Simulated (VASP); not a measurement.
# Ti3Zn (Pm-3m) in VASP: further runs, part 3 of 3

VASP 6.6.1. The steps go on from the part before.

## 6. Single point, r2SCAN

This run uses another cell than the first one, of 17.97 Å³/atom.

POSCAR

```
Ti3Zn
1.0
    4.1578916356      0.0000000000      0.0000000000
    0.0000000000      4.1578916356      0.0000000000
    0.0000000000      0.0000000000      4.1578916356
Ti Zn
3 1
Direct
    0.0000000000      0.5000000000      0.5000000000
    0.5000000000      0.0000000000      0.5000000000
    0.5000000000      0.5000000000      0.0000000000
    0.0000000000      0.0000000000      0.0000000000
```

INCAR.step1

```
ALGO = Normal ; EDIFF = 1E-4
ENCUT = 520 ; GGA = PE
ISMEAR = -1 ; LASPH = T
LCHARG = F ; LREAL = F
LWAVE = T ; NBANDS = 32
NELM = 80 ; PREC = Accurate
SIGMA = 0.05
```

INCAR.step2

```
ALGO = Normal ; EDIFF = 1E-6
ENCUT = 520 ; ISIF = 2
ISMEAR = -1 ; ISTART = 1
LASPH = T ; LCHARG = T
LELF = T ; LMIXTAU = T
LREAL = F ; LVHAR = T
LWAVE = F ; METAGGA = R2SCAN
NBANDS = 32 ; NELM = 80
PREC = Accurate ; SIGMA = 0.05
```

KPOINTS

```
k-points
0
Gamma
  6 6 6
```

Potentials or basis: VASP PAW PBE potentials, release 64 (Ti_sv, Zn).

Launch:

```
$ cat potpaw_PBE.64/Ti_sv/POTCAR potpaw_PBE.64/Zn/POTCAR > POTCAR
$ cp INCAR.step1 INCAR
$ mpirun -np 1 vasp_std > vasp.out
$ cp INCAR.step2 INCAR
$ mpirun -np 1 vasp_std > vasp.out
```

OUTCAR:

```text
EDIFF = 1E-6
   ENCUT = 520
   ISIF = 2
   ISMEAR = -1
   ISTART = 1
   LASPH = T
   LREAL = F
   METAGGA = R2SCAN
   NELM = 80
   PREC = Accurate

 ion  position               nearest neighbor table
   1  0.000  0.500  0.500-   4 2.94   4 2.94   4 2.94   4 2.94
   2  0.500  0.000  0.500-   4 2.94   4 2.94   4 2.94   4 2.94
   3  0.500  0.500  0.000-   4 2.94   4 2.94   4 2.94   4 2.94
   4  0.000  0.000  0.000-   1 2.94   2 2.94   3 2.94   1 2.94   2 2.94   1 2.94   3 2.94   1 2.94
                             2 2.94   3 2.94   2 2.94   3 2.94

  LATTYP: Found a simple cubic cell.
 ALAT       =     4.1578916356

  Lattice vectors:

 A1 = (   4.1578916356,   0.0000000000,   0.0000000000)
 A2 = (   0.0000000000,   4.1578916356,   0.0000000000)
 A3 = (   0.0000000000,   0.0000000000,   4.1578916356)

Analysis of symmetry for initial positions (statically):
=====================================================================
 Subroutine PRICEL returns:
 Original cell was already a primitive cell.

 Routine SETGRP: Setting up the symmetry group for a
 simple cubic supercell.

 Subroutine GETGRP returns: Found 48 space group operations
 (whereof 48 operations were pure point group operations)
 out of a pool of 48 trial point group operations.

The static configuration has the point symmetry O_h .

Analysis of symmetry for dynamics (positions and initial velocities):
=====================================================================
 Subroutine PRICEL returns:
 Original cell was already a primitive cell.

 Routine SETGRP: Setting up the symmetry group for a
 simple cubic supercell.

 Subroutine GETGRP returns: Found 48 space group operations
 (whereof 48 operations were pure point group operations)
 out of a pool of 48 trial point group operations.

[... 113 lines left out ...]
   EFERMI =   0.00;   METHOD = LEGACY
   ISMEAR =    -1;   SIGMA  =   0.05  broadening in eV -4-tet -1-fermi 0-gaus
   EFERMI_NEDOS =   21; number of points for ismear=-14 and -15
   IALGO  =     38    algorithm
   IMIX   =      4    mixing-type and parameters
     AMIX     =   0.40;   BMIX     =  1.00
     AMIX_MAG =   1.60;   BMIX_MAG =  1.00
  volume/ion in A,a.u.               =      17.97       121.27
  Fermi-wavevector in a.u.,A,eV,Ry     =   1.430920  2.704047 27.858372  2.047533
  Thomas-Fermi vector in A             =   2.550713
   LORBIT       =      0    0 simple, 1 ext, 2 COOP (PROOUT), +10 PAW based schemes
   METAGGA = R2SCAN    functional components
   LHFCALC =     F    Hartree Fock is set to
   AEXX    =    0.0000 exact exchange contribution
   IVDW    =     0    specifies the selected vdW correction
   LEPSILON=     F    determine dielectric tensor
   LRPA    =     F    only Hartree local field effects (RPA)
 non-spin polarized calculation
  energy-cutoff  :      520.00
  volume of cell :       71.88
 maximum number of plane-waves:      1956
 NGX is ok and might be reduce to    32
   NGX = 15   NGY = 15   NGZ = 15

 number of electron      47.9999958 magnetization

 Free energy of the ion-electron system (eV)
  ---------------------------------------------------
  ext. energy  EPLUGINS =         0.00000000
  ---------------------------------------------------
  free energy    TOTEN  =       -47.96955000 eV

  energy without entropy =      -47.92753622  energy(sigma->0) =      -47.94854311

 E-fermi :   6.2382     XC(G=0): -12.1307

 val. band max:        6.2177626499   @ k =   0.3333   0.3333   0.1667
 cond. band min:       6.2455495372   @ k =   0.5000   0.1667   0.1667
 fundamental gap:      0.0277868874
 Fermi energy:         6.2381944802

 k-point     1 :       0.0000    0.0000    0.0000
  band No.  band energies     occupation
      1     -52.9548      2.00000
      2     -52.8448      2.00000
      3     -52.8448      2.00000
      4     -28.2991      2.00000
      5     -28.2991      2.00000
      6     -28.2991      2.00000
[... 689 lines left out ...]
     31       8.3306      0.00000
     32       8.6699      0.00000

------------------------ aborting loop because EDIFF is reached ----------------------------------------

  FORCE on cell =-STRESS in cart. coord.  units (eV):
  Direction    XX          YY          ZZ          XY          YZ          ZX
  --------------------------------------------------------------------------------------
  -------------------------------------------------------------------------------------
  Total       -4.6622196     -4.6622196     -4.6622196     -0.0000000     -0.0000000     -0.0000000
  in kB     -103.9163324   -103.9163324   -103.9163324     -0.0000000     -0.0000000     -0.0000000
  external PRESSURE =    -103.9163324 kB  Pullay stress =       0.0000000 kB

 VOLUME and BASIS-vectors are now :
 -----------------------------------------------------------------------------
  energy-cutoff  :      520.00
  volume of cell :       71.88
      direct lattice vectors                 reciprocal lattice vectors
     4.157891636  0.000000000  0.000000000     0.240506509  0.000000000  0.000000000
     0.000000000  4.157891636  0.000000000     0.000000000  0.240506509  0.000000000
     0.000000000  0.000000000  4.157891636     0.000000000  0.000000000  0.240506509

 POSITION                                       TOTAL-FORCE (eV/Angst)
 -----------------------------------------------------------------------------------
      0.00000      2.07895      2.07895         0.000000      0.000000      0.000000
      2.07895      0.00000      2.07895         0.000000      0.000000      0.000000
      2.07895      2.07895      0.00000         0.000000      0.000000      0.000000
      0.00000      0.00000      0.00000         0.000000      0.000000      0.000000
 -----------------------------------------------------------------------------------
    total drift:                                0.000000     -0.000000     -0.000000

  FREE ENERGIE OF THE ION-ELECTRON SYSTEM (eV)
  ---------------------------------------------------
  free  energy   TOTEN  =       -47.9695499971 eV

  energy  without entropy=      -47.9275362180  energy(sigma->0) =      -47.94854311
```

OUTCAR.step1:

```text
EDIFF = 1E-4
   ENCUT = 520
   GGA = PE
   ISMEAR = -1
   LASPH = T
[... 921 lines left out ...]
      0.00000      2.07895      2.07895         0.000000      0.000000      0.000000
      2.07895      0.00000      2.07895         0.000000      0.000000      0.000000
      2.07895      2.07895      0.00000         0.000000      0.000000      0.000000
      0.00000      0.00000      0.00000         0.000000      0.000000      0.000000
 -----------------------------------------------------------------------------------
    total drift:                                0.000000     -0.000000     -0.000000

  FREE ENERGIE OF THE ION-ELECTRON SYSTEM (eV)
  ---------------------------------------------------
  free  energy   TOTEN  =       -24.8583731305 eV

  energy  without entropy=      -24.8132360623  energy(sigma->0) =      -24.83580460
```

Run time: 1.7 min. Hardware: 1 thread of AMD EPYC 9R45 (Zen 5), shared host; peak memory 0.17 GiB.

Results:

```yaml
Free_energy: -47.9695 eV
Pressure: -10.4 GPa
Band_gap_on_the_k_mesh: zero (bands 24 and 25 overlap by 0.39 eV)
```

Levels at points of the mesh, in eV from the Fermi level:
```
           k point  band 21  band 22  band 23  band 24  band 25  band 26  band 27  band 28
(0.00, 0.00, 0.00)    -0.90    -0.81    -0.81    -0.81     1.64     1.64     1.64     2.00
(0.50, 0.00, 0.00)    -0.84    -0.84    -0.51     0.27     0.60     0.60     1.24     1.48
(0.50, 0.50, 0.00)    -1.57    -0.92    -0.30     0.05     0.05     0.83     0.83     1.80
(0.50, 0.50, 0.50)    -1.59    -0.62    -0.62    -0.62     0.52     0.87     0.87     0.87
```

Caveat: the cell is stretched beyond the rest volume of this level; the PAW data sets were made with another functional, which shifts forces and pressure a little.

## 7. Overview

| cell | gap on the mesh (eV) | pressure (GPa) |
| --- | --- | --- |
| a = 3.837 Å, 4 atoms | none | 19.3 |
| a = 3.894 Å, 4 atoms | none | 11.5 |
| a = 4.004 Å, 4 atoms | none | 0.2 |
| a = 4.108 Å, 4 atoms | none | -7.5 |
| a = 4.158 Å, 4 atoms | none | -10.4 |

Alike in all rows: task single point; level r2SCAN; potentials or basis VASP PAW PBE potentials, release 64 (Ti_sv, Zn); no spin polarisation; k mesh 6 × 6 × 6; cutoff (eV) 520; smearing fermi-dirac 0.05 eV.

Caveats: the PAW data sets were made with another functional, which shifts forces and pressure a little; the cell is squeezed below the rest volume of this level (at least some runs); the cell is stretched beyond the rest volume of this level (at least some runs).

Total energies depend on the potentials used, so only differences within one code and one set of settings carry meaning.
